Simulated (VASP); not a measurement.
# ZrPbO3 (P4/mmm) in VASP: a series of runs

ZrPbO3 is run at these levels: r2SCAN; tasks: single point.

All numbers are computed with VASP 6.6.1; they aren't measurements. Logs are shortened: lines on timing, memory, paths and dates and some standing lists are left out, and cuts for length are marked.

## 1. The cell of the first run

Symmetry: P4/mmm, No. 123, tetragonal system. The conventional cell has a = 4.284 Å, b = 4.284 Å, c = 4.160 Å, α = 90.00°, β = 90.00°, γ = 90.00°. Zr (site symmetry 4/mmm) has 6 O at 2.08 to 2.14 Å within 2.8 Å. Pb (site symmetry 4/mmm) has 12 O at 2.99 to 3.03 Å and 8 Zr at 3.67 Å within 3.9 Å. O (site symmetry mmm) has 2 Zr at 2.14 Å within 2.8 Å. Within 2.8 Å of O (site symmetry 4/mmm) lie 2 Zr at 2.08 Å.

## 2. Single point, r2SCAN (strain +0.030 along x and y, +0.000 along z)

POSCAR

```
ZrPbO3
1.0
    4.2843367879      0.0000000000      0.0000000000
    0.0000000000      4.2843367879      0.0000000000
    0.0000000000      0.0000000000      4.1595502795
Zr Pb O
1 1 3
Direct
    0.0000000000      0.0000000000      0.0000000000
    0.5000000000      0.5000000000      0.5000000000
    0.5000000000      0.0000000000      0.0000000000
    0.0000000000      0.0000000000      0.5000000000
    0.0000000000      0.5000000000      0.0000000000
```

INCAR.step1

```
SYSTEM = ZrPbO3
PREC     = Accurate       ! precision mode
ENCUT    = 520            ! plane-wave cutoff, eV
ISMEAR   = 0              ! smearing method
SIGMA    = 0.05           ! smearing width, eV
LREAL    = .FALSE.        ! projectors in reciprocal space
LASPH    = .TRUE.         ! aspherical terms in the spheres
NELM     = 60             ! most SCF steps
NBANDS   = 30             ! bands
GGA      = PE             ! functional
ALGO     = Normal         ! electronic algorithm
EDIFF    = 1E-4           ! SCF threshold, eV
LWAVE    = .TRUE.         ! write WAVECAR
LCHARG   = .FALSE.        ! write CHGCAR
```

INCAR.step2

```
SYSTEM = ZrPbO3
PREC     = Accurate       ! precision mode
ENCUT    = 520            ! plane-wave cutoff, eV
EDIFF    = 1E-6           ! SCF threshold, eV
ISMEAR   = 0              ! smearing method
SIGMA    = 0.05           ! smearing width, eV
LREAL    = .FALSE.        ! projectors in reciprocal space
LASPH    = .TRUE.         ! aspherical terms in the spheres
NELM     = 60             ! most SCF steps
ALGO     = Normal         ! electronic algorithm
ISIF     = 2              ! what is computed and relaxed
LWAVE    = .FALSE.        ! write WAVECAR
LCHARG   = .TRUE.         ! write CHGCAR
METAGGA  = R2SCAN         ! meta-GGA
LMIXTAU  = .TRUE.       
LELF     = .TRUE.         ! ELF
LVHAR    = .TRUE.       
NBANDS   = 30             ! bands
ISTART   = 1
```

KPOINTS

```
regular mesh
0
G
  6 6 6
  0 0 0
```

Potentials or basis: VASP PAW PBE potentials, release 64 (Zr_sv, Pb_d, O).

Run with:

```
$ cat potpaw_PBE.64/Zr_sv/POTCAR potpaw_PBE.64/Pb_d/POTCAR potpaw_PBE.64/O/POTCAR > POTCAR
$ cp INCAR.step1 INCAR
$ mpirun -np 1 vasp_std > vasp.out
$ cp INCAR.step2 INCAR
$ mpirun -np 1 vasp_std > vasp.out
```

OUTCAR:

```text
SYSTEM = ZrPbO3
   PREC = Accurate
   ENCUT = 520
   EDIFF = 1E-6
   ISMEAR = 0
   LREAL = .FALSE.
   LASPH = .TRUE.
   NELM = 60
   ISIF = 2
   METAGGA = R2SCAN
   ISTART = 1

 ion  position               nearest neighbor table
   1  0.000  0.000  0.000-   4 2.08   4 2.08   5 2.14   3 2.14   5 2.14   3 2.14   2 3.67   2 3.67
                             2 3.67   2 3.67   2 3.67   2 3.67   2 3.67   2 3.67
   2  0.500  0.500  0.500-   3 2.99   5 2.99   3 2.99   5 2.99   3 2.99   3 2.99   5 2.99   5 2.99
                             4 3.03   4 3.03   4 3.03   4 3.03   1 3.67   1 3.67   1 3.67   1 3.67
   3  0.500  0.000  0.000-   1 2.14   1 2.14   2 2.99   2 2.99   2 2.99   2 2.99
   4  0.000  0.000  0.500-   1 2.08   1 2.08   2 3.03   2 3.03   2 3.03   2 3.03
   5  0.000  0.500  0.000-   1 2.14   1 2.14   2 2.99   2 2.99   2 2.99   2 2.99

  LATTYP: Found a simple tetragonal cell.
 ALAT       =     4.2843367879
 C/A-ratio  =     0.9708737864

  Lattice vectors:

 A1 = (   4.2843367879,   0.0000000000,   0.0000000000)
 A2 = (   0.0000000000,   4.2843367879,   0.0000000000)
 A3 = (   0.0000000000,   0.0000000000,   4.1595502795)

Analysis of symmetry for initial positions (statically):
=====================================================================
 Subroutine PRICEL returns:
 Original cell was already a primitive cell.

 Routine SETGRP: Setting up the symmetry group for a
 simple tetragonal supercell.

 Subroutine GETGRP returns: Found 16 space group operations
 (whereof 16 operations were pure point group operations)
 out of a pool of 16 trial point group operations.

The static configuration has the point symmetry D_4h.

Analysis of symmetry for dynamics (positions and initial velocities):
=====================================================================
 Subroutine PRICEL returns:
 Original cell was already a primitive cell.

 Routine SETGRP: Setting up the symmetry group for a
 simple tetragonal supercell.

 Subroutine GETGRP returns: Found 16 space group operations
 (whereof 16 operations were pure point group operations)
 out of a pool of 16 trial point group operations.

The dynamic configuration has the point symmetry D_4h.

 Subroutine INISYM returns: Found 16 space group operations
 (whereof 16 operations are pure point group operations),
 and found     1 'primitive' translations

----------------------------------------------------------------------------------------

                                     Primitive cell

  volume of cell :      76.3508

  direct lattice vectors                    reciprocal lattice vectors
     4.284336788  0.000000000  0.000000000     0.233408355  0.000000000  0.000000000
     0.000000000  4.284336788  0.000000000     0.000000000  0.233408355  0.000000000
     0.000000000  0.000000000  4.159550280     0.000000000  0.000000000  0.240410605

  length of vectors
     4.284336788  4.284336788  4.159550280     0.233408355  0.233408355  0.240410605

  position of ions in fractional coordinates (direct lattice)
     0.000000000  0.000000000  0.000000000
     0.500000000  0.500000000  0.500000000
     0.500000000  0.000000000  0.000000000
     0.000000000  0.000000000  0.500000000
     0.000000000  0.500000000  0.000000000

  ion indices of the primitive-cell ions
   primitive index   ion index
                 1           1
                 2           2
                 3           3
                 4           4
                 5           5

----------------------------------------------------------------------------------------

 KPOINTS: regular mesh

Automatic generation of k-mesh.
 Grid dimensions read from file:
 generate k-points for:    6    6    6

 Generating k-lattice:

  Cartesian coordinates                     Fractional coordinates (reciprocal lattice)
     0.038901392  0.000000000  0.000000000     0.166666667  0.000000000  0.000000000
     0.000000000  0.038901392  0.000000000     0.000000000  0.166666667  0.000000000
     0.000000000  0.000000000  0.040068434     0.000000000  0.000000000  0.166666667

  Length of vectors
     0.038901392  0.038901392  0.040068434

  Shift w.r.t. Gamma in fractional coordinates (k-lattice)
     0.000000000  0.000000000  0.000000000

 Subroutine IBZKPT returns following result:
 ===========================================

 Found     40 irreducible k-points:

 Following reciprocal coordinates:
            Coordinates               Weight
  0.000000  0.000000  0.000000      1.000000
  0.166667  0.000000  0.000000      4.000000
  0.333333  0.000000  0.000000      4.000000
  0.500000  0.000000  0.000000      2.000000
  0.166667  0.166667  0.000000      4.000000
  0.333333  0.166667  0.000000      8.000000
[... 16 lines left out ...]
  0.333333  0.000000  0.333333      8.000000
  0.500000  0.000000  0.333333      4.000000
 [... further k-points ...]
   k-points           NKPTS =     40   k-points in BZ     NKDIM =     40   number of bands    NBANDS=     30
   number of dos      NEDOS =    301   number of ions     NIONS =      5
   total plane-waves  NPLWV =  32768
   dimension x,y,z NGX =    32 NGY =   32 NGZ =   32
   dimension x,y,z NGXF=    64 NGYF=   64 NGZF=   64
   ions per type =               1   1   3
   NGX,Y,Z   is equivalent  to a cutoff of  12.42, 12.42, 12.79 a.u.
   NGXF,Y,Z  is equivalent  to a cutoff of  24.83, 24.83, 25.58 a.u.
 SYSTEM =  ZrPbO3
   PREC   = accura    normal or accurate (medium, high low for compatibility)
   ISTART =      1    job   : 0-new  1-cont  2-samecut
   ICHARG =      0    charge: 1-file 2-atom 10-const
   ISPIN  =      1    spin polarized calculation?
   LNONCOLLINEAR =      F non collinear calculations
   LSORBIT =      F    spin-orbit coupling
   LASPH  =      T    aspherical Exc in radial PAW
   ENCUT  =  520.0 eV  38.22 Ry    6.18 a.u.   7.97  7.97  7.73*2*pi/ulx,y,z
   NELM   =     60;   NELMIN=  2; NELMDL=  0     # of ELM steps
   EDIFF  = 0.1E-05   stopping-criterion for ELM
   LREAL  =      F    real-space projection
   EDIFFG = 0.1E-04   stopping-criterion for IOM
   NSW    =      0    number of steps for IOM
   IBRION =     -1    ionic relax: 0-MD 1-quasi-New 2-CG
   NFREE  =      0    steps in history (QN), initial steepest desc. (CG)
   ISIF   =      2    stress and relaxation
   ISYM   =      2    0-nonsym 1-usesym 2-fastsym
   POTIM  = 0.5000    time-step for ionic-motion
   TEBEG  =    0.0;   TEEND  =   0.0 temperature during run
   PSTRESS=    0.0 pullay stress
   NELECT =      44.0000    total number of electrons
   NUPDOWN=      -1.0000    fix difference up-down
   EMIN   =  10.00;   EMAX   =-10.00  energy-range for DOS
   EFERMI =   0.00;   METHOD = LEGACY
   ISMEAR =     0;   SIGMA  =   0.05  broadening in eV -4-tet -1-fermi 0-gaus
   EFERMI_NEDOS =   21; number of points for ismear=-14 and -15
   IALGO  =     38    algorithm
   IMIX   =      4    mixing-type and parameters
     AMIX     =   0.40;   BMIX     =  1.00
     AMIX_MAG =   1.60;   BMIX_MAG =  1.00
  volume/ion in A,a.u.               =      15.27       103.05
  Fermi-wavevector in a.u.,A,eV,Ry     =   1.362347  2.574463 25.252282  1.855990
  Thomas-Fermi vector in A             =   2.488845
   LORBIT       =      0    0 simple, 1 ext, 2 COOP (PROOUT), +10 PAW based schemes
   METAGGA = R2SCAN    functional components
   LHFCALC =     F    Hartree Fock is set to
   AEXX    =    0.0000 exact exchange contribution
   IVDW    =     0    specifies the selected vdW correction
   LEPSILON=     F    determine dielectric tensor
   LRPA    =     F    only Hartree local field effects (RPA)
 non-spin polarized calculation
 Gauss-broadening in eV      SIGMA  =   0.05
  energy-cutoff  :      520.00
  volume of cell :       76.35
 maximum number of plane-waves:      2080
 NGX is ok and might be reduce to    32
   NGX = 15   NGY = 15   NGZ = 15

 number of electron      43.9999991 magnetization

 Free energy of the ion-electron system (eV)
  ---------------------------------------------------
  ext. energy  EPLUGINS =         0.00000000
  ---------------------------------------------------
  free energy    TOTEN  =      -110.21885725 eV

  energy without entropy =     -110.21885725  energy(sigma->0) =     -110.21885725

 E-fermi :   4.9812     XC(G=0): -11.2540

 val. band max:        4.6130011053   @ k =   0.5000   0.0000   0.5000
 cond. band min:       7.1240851864   @ k =   0.0000   0.0000   0.5000
 fundamental gap:      2.5110840811
 Fermi energy:         4.9812430234

 k-point     1 :       0.0000    0.0000    0.0000
  band No.  band energies     occupation
      1     -44.2345      2.00000
      2     -21.6355      2.00000
      3     -21.6026      2.00000
      4     -21.6026      2.00000
      5     -12.9859      2.00000
      6     -12.6194      2.00000
[... 22 lines left out ...]
     29      11.8252      0.00000
     30      12.2068      0.00000

 k-point     2 :       0.1667    0.0000    0.0000
  band No.  band energies     occupation
      1     -44.2338      2.00000
      2     -21.6577      2.00000
      3     -21.6345      2.00000
      4     -21.6015      2.00000
      5     -12.9192      2.00000
      6     -12.5724      2.00000
[... 22 lines left out ...]
     29      12.0982      0.00000
     30      12.8046      0.00000

 k-point     3 :       0.3333    0.0000    0.0000
  band No.  band energies     occupation
      1     -44.2325      2.00000
      2     -21.7638      2.00000
      3     -21.6324      2.00000
      4     -21.5994      2.00000
      5     -12.8344      2.00000
      6     -12.5021      2.00000
[... 22 lines left out ...]
     29      12.1645      0.00000
     30      14.0615      0.00000

 k-point     4 :       0.5000    0.0000    0.0000
  band No.  band energies     occupation
      1     -44.2319      2.00000
      2     -21.8150      2.00000
      3     -21.6313      2.00000
      4     -21.5983      2.00000
      5     -12.8025      2.00000
      6     -12.4637      2.00000
[... 616 lines left out ...]
     29      12.3955      0.00000
     30      14.6064      0.00000

 k-point    23 :       0.3333    0.0000    0.3333
  band No.  band energies     occupation
      1     -44.2295      2.00000
      2     -21.8572      2.00000
      3     -21.7575      2.00000
      4     -21.5943      2.00000
      5     -12.6696      2.00000
      6     -12.0128      2.00000
[... 22 lines left out ...]
     29      12.7883      0.00000
     30      15.6945      0.00000

 k-point    24 :       0.5000    0.0000    0.3333
  band No.  band energies     occupation
      1     -44.2288      2.00000
      2     -21.8557      2.00000
      3     -21.8082      2.00000
      4     -21.5931      2.00000
      5     -12.6873      2.00000
      6     -11.9304      2.00000
[... 22 lines left out ...]
     29      12.8147      0.00000
     30      16.2862      0.00000

 [... further k-points ...]

------------------------ aborting loop because EDIFF is reached ----------------------------------------

  FORCE on cell =-STRESS in cart. coord.  units (eV):
  Direction    XX          YY          ZZ          XY          YZ          ZX
  --------------------------------------------------------------------------------------
  -------------------------------------------------------------------------------------
  Total       -4.9269872     -4.9269872     -2.2821989      0.0000000     -0.0000000      0.0000000
  in kB     -103.3899746   -103.3899746    -47.8906235      0.0000000     -0.0000000      0.0000000
  external PRESSURE =     -84.8901909 kB  Pullay stress =       0.0000000 kB

 VOLUME and BASIS-vectors are now :
 -----------------------------------------------------------------------------
  energy-cutoff  :      520.00
  volume of cell :       76.35
      direct lattice vectors                 reciprocal lattice vectors
     4.284336788  0.000000000  0.000000000     0.233408355  0.000000000  0.000000000
     0.000000000  4.284336788  0.000000000     0.000000000  0.233408355  0.000000000
     0.000000000  0.000000000  4.159550280     0.000000000  0.000000000  0.240410605

 POSITION                                       TOTAL-FORCE (eV/Angst)
 -----------------------------------------------------------------------------------
      0.00000      0.00000      0.00000         0.000000      0.000000      0.000000
      2.14217      2.14217      2.07978         0.000000      0.000000      0.000000
      2.14217      0.00000      0.00000         0.000000      0.000000      0.000000
      0.00000      0.00000      2.07978         0.000000      0.000000      0.000000
      0.00000      2.14217      0.00000         0.000000      0.000000      0.000000
 -----------------------------------------------------------------------------------
    total drift:                                0.000000      0.000000     -0.000000

  FREE ENERGIE OF THE ION-ELECTRON SYSTEM (eV)
  ---------------------------------------------------
  free  energy   TOTEN  =      -110.2188572500 eV

  energy  without entropy=     -110.2188572500  energy(sigma->0) =     -110.21885725
```

Run time: 4.4 min. Hardware: 1 thread of AMD EPYC 7R13 (Zen 3), shared host; peak memory 0.22 GiB.

What came out:

* Free energy: -110.2189 eV
* Pressure: -8.5 GPa
* Band gap on the k mesh: 2.51 eV (least direct gap 2.64 eV)

Levels at points of the mesh, in eV from the valence-band top:
| k point | band 18 | band 19 | band 20 | band 21 | band 22 | band 23 | band 24 | band 25 | band 26 | band 27 |
| --- | --- | --- | --- | --- | --- | --- | --- | --- | --- | --- |
| (0.00, 0.00, 0.00) | -0.99 | -0.91 | -0.57 | -0.57 | -0.51 | 3.96 | 4.03 | 4.03 | 6.39 | 6.39 |
| (0.50, 0.00, 0.00) | -1.49 | -1.20 | -0.59 | -0.52 | -0.24 | 2.68 | 4.07 | 5.14 | 5.27 | 6.57 |
| (0.50, 0.50, 0.00) | -1.81 | -1.81 | -1.52 | -0.90 | -0.06 | 4.46 | 4.46 | 4.72 | 5.88 | 5.88 |
| (0.00, 0.00, 0.50) | -1.61 | -1.17 | -0.59 | -0.59 | -0.13 | 2.51 | 4.02 | 5.21 | 5.21 | 6.70 |
| (0.50, 0.00, 0.50) | -2.09 | -1.88 | -1.82 | -1.04 | 0.00 | 4.47 | 4.52 | 4.68 | 5.86 | 6.21 |
| (0.50, 0.50, 0.50) | -3.68 | -3.50 | -0.08 | -0.03 | -0.03 | 5.69 | 5.75 | 5.75 | 7.03 | 7.29 |

Caveat: the cell differs from its parent crystal (strain +0.030 along x and y, +0.000 along z); the stress differs along the axes, from -10 to -5 GPa; the PAW data sets were made with another functional, which shifts forces and pressure a little; spin-orbit coupling is left out, which moves the levels of the heavy elements.

## 3. Single point, r2SCAN (strain +0.015 along x and y, +0.030 along z)

Edit POSCAR of step 2 so:

```diff
@@ -2,5 +2,5 @@
 1.0
-    4.2843367879      0.0000000000      0.0000000000
-    0.0000000000      4.2843367879      0.0000000000
-    0.0000000000      0.0000000000      4.1595502795
+    4.2219435337      0.0000000000      0.0000000000
+    0.0000000000      4.2219435337      0.0000000000
+    0.0000000000      0.0000000000      4.2843367879
 Zr Pb O
```

INCAR.step1

```
PREC = Accurate
ENCUT = 520
ISMEAR = 0
SIGMA = 0.05
LREAL = F
LASPH = T
NELM = 60
NBANDS = 30
GGA = PE
ALGO = Normal
EDIFF = 1E-4
LWAVE = T
LCHARG = F
```

INCAR.step2

```
PREC = Accurate
ENCUT = 520
EDIFF = 1E-6
ISMEAR = 0
SIGMA = 0.05
LREAL = F
LASPH = T
NELM = 60
ALGO = Normal
ISIF = 2
LWAVE = F
LCHARG = T
METAGGA = R2SCAN
LMIXTAU = T
LELF = T
LVHAR = T
NBANDS = 30
ISTART = 1
```

KPOINTS

```
Automatic mesh
0
Gamma
  6 6 6
```

Potentials or basis: VASP PAW PBE potentials, release 64 (Zr_sv, Pb_d, O).

Run with:

```
$ cat potpaw_PBE.64/Zr_sv/POTCAR potpaw_PBE.64/Pb_d/POTCAR potpaw_PBE.64/O/POTCAR > POTCAR
$ cp INCAR.step1 INCAR
$ mpirun -np 1 vasp_std > vasp.out
$ cp INCAR.step2 INCAR
$ mpirun -np 1 vasp_std > vasp.out
```

Run time: 4.3 min. Hardware: 1 thread of AMD EPYC 7R13 (Zen 3), shared host; peak memory 0.22 GiB.

Results (log left out):

- Free energy: -110.2375 eV
- Pressure: -8.7 GPa
- Band gap on the k mesh: 2.60 eV (least direct gap 2.79 eV)

Stress tensor (GPa, compression positive):
```
 -7.84   0.00   0.00
  0.00  -7.84   0.00
  0.00   0.00 -10.35
```

Levels at points of the mesh, in eV from the valence-band top:
| k point | band 20 | band 21 | band 22 | band 23 | band 24 | band 25 |
| --- | --- | --- | --- | --- | --- | --- |
| (0.00, 0.00, 0.00) | -0.57 | -0.54 | -0.54 | 3.99 | 3.99 | 4.03 |
| (0.50, 0.00, 0.00) | -0.59 | -0.55 | -0.19 | 2.60 | 4.04 | 5.18 |
| (0.50, 0.50, 0.00) | -1.80 | -1.04 | 0.00 | 4.47 | 4.61 | 4.61 |
| (0.00, 0.00, 0.50) | -0.55 | -0.55 | -0.25 | 2.68 | 4.07 | 5.20 |
| (0.50, 0.00, 0.50) | -1.66 | -0.98 | -0.03 | 4.49 | 4.57 | 4.59 |
| (0.50, 0.50, 0.50) | -0.05 | -0.05 | -0.02 | 5.72 | 5.72 | 5.74 |

Caveat: the cell differs from its parent crystal (strain +0.015 along x and y, +0.030 along z); the cell stands under tension; the PAW data sets were made with another functional, which shifts forces and pressure a little; spin-orbit coupling is left out, which moves the levels of the heavy elements. A k mesh can miss the band edges.
